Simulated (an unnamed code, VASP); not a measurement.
## Two plane-wave programs on BePd

```
CELL_PARAMETERS angstrom
2.81300 0.00000 0.00000
0.00000 2.81300 0.00000
0.00000 0.00000 2.81300
ATOMIC_POSITIONS crystal
Be 0.00000 0.00000 0.00000
Pd 0.50000 0.50000 0.50000
```

Alike in both runs: task single point; functional PBEsol; k mesh 6 × 6 × 6; occupations gaussian, width 0.1 eV; no spin polarisation.

|  | VASP | unnamed code |
| --- | --- | --- |
| version | VASP 6.6.1 | unnamed code |
| potentials or method | VASP PAW PBE potentials, release 64 (Be, Pd) | scalar-relativistic, plane waves, PAW |
| plane-wave cutoff (eV) | 520 | 420 |
| valence electrons in the cell | 12 | 20 |

The unnamed code gave:

- gap on the k mesh at the Fermi level (eV): none
- pressure (GPa): -2.8

Q: Which values does VASP return?

A: gap on the k mesh at the Fermi level (eV): none; pressure (GPa): -2.7.

A gap of «none» marks a metal or a gap that the smearing closes. With one functional, cell and mesh, what is left measures potentials, basis and numerics. The two sets of potentials don't hold the same shells in valence.

Caveats: the k mesh is coarse (spacing up to 0.37 Å⁻¹), so the values aren't converged; the PAW data sets were made with another functional, which shifts forces and pressure a little (VASP).

Cost of the runs:

|  | VASP | unnamed code |
| --- | --- | --- |
| wall time | not given | 0.6 s |
| run on | 1 core | 1 thread |
| processor | Intel Xeon Platinum 8559C (Emerald Rapids) | Arm Neoverse V2 |
| launch command | `mpirun -np 1 vasp_std > vasp.out` | `dft run input.yaml --threads 1 --pin off --max-ram 2560MiB --backend cpu --events-out ev --progress --plain --runs-dir out` |

Each run was timed once on a shared host, so it is rough. A time includes anything else that the run computed. The unnamed code was a development build.
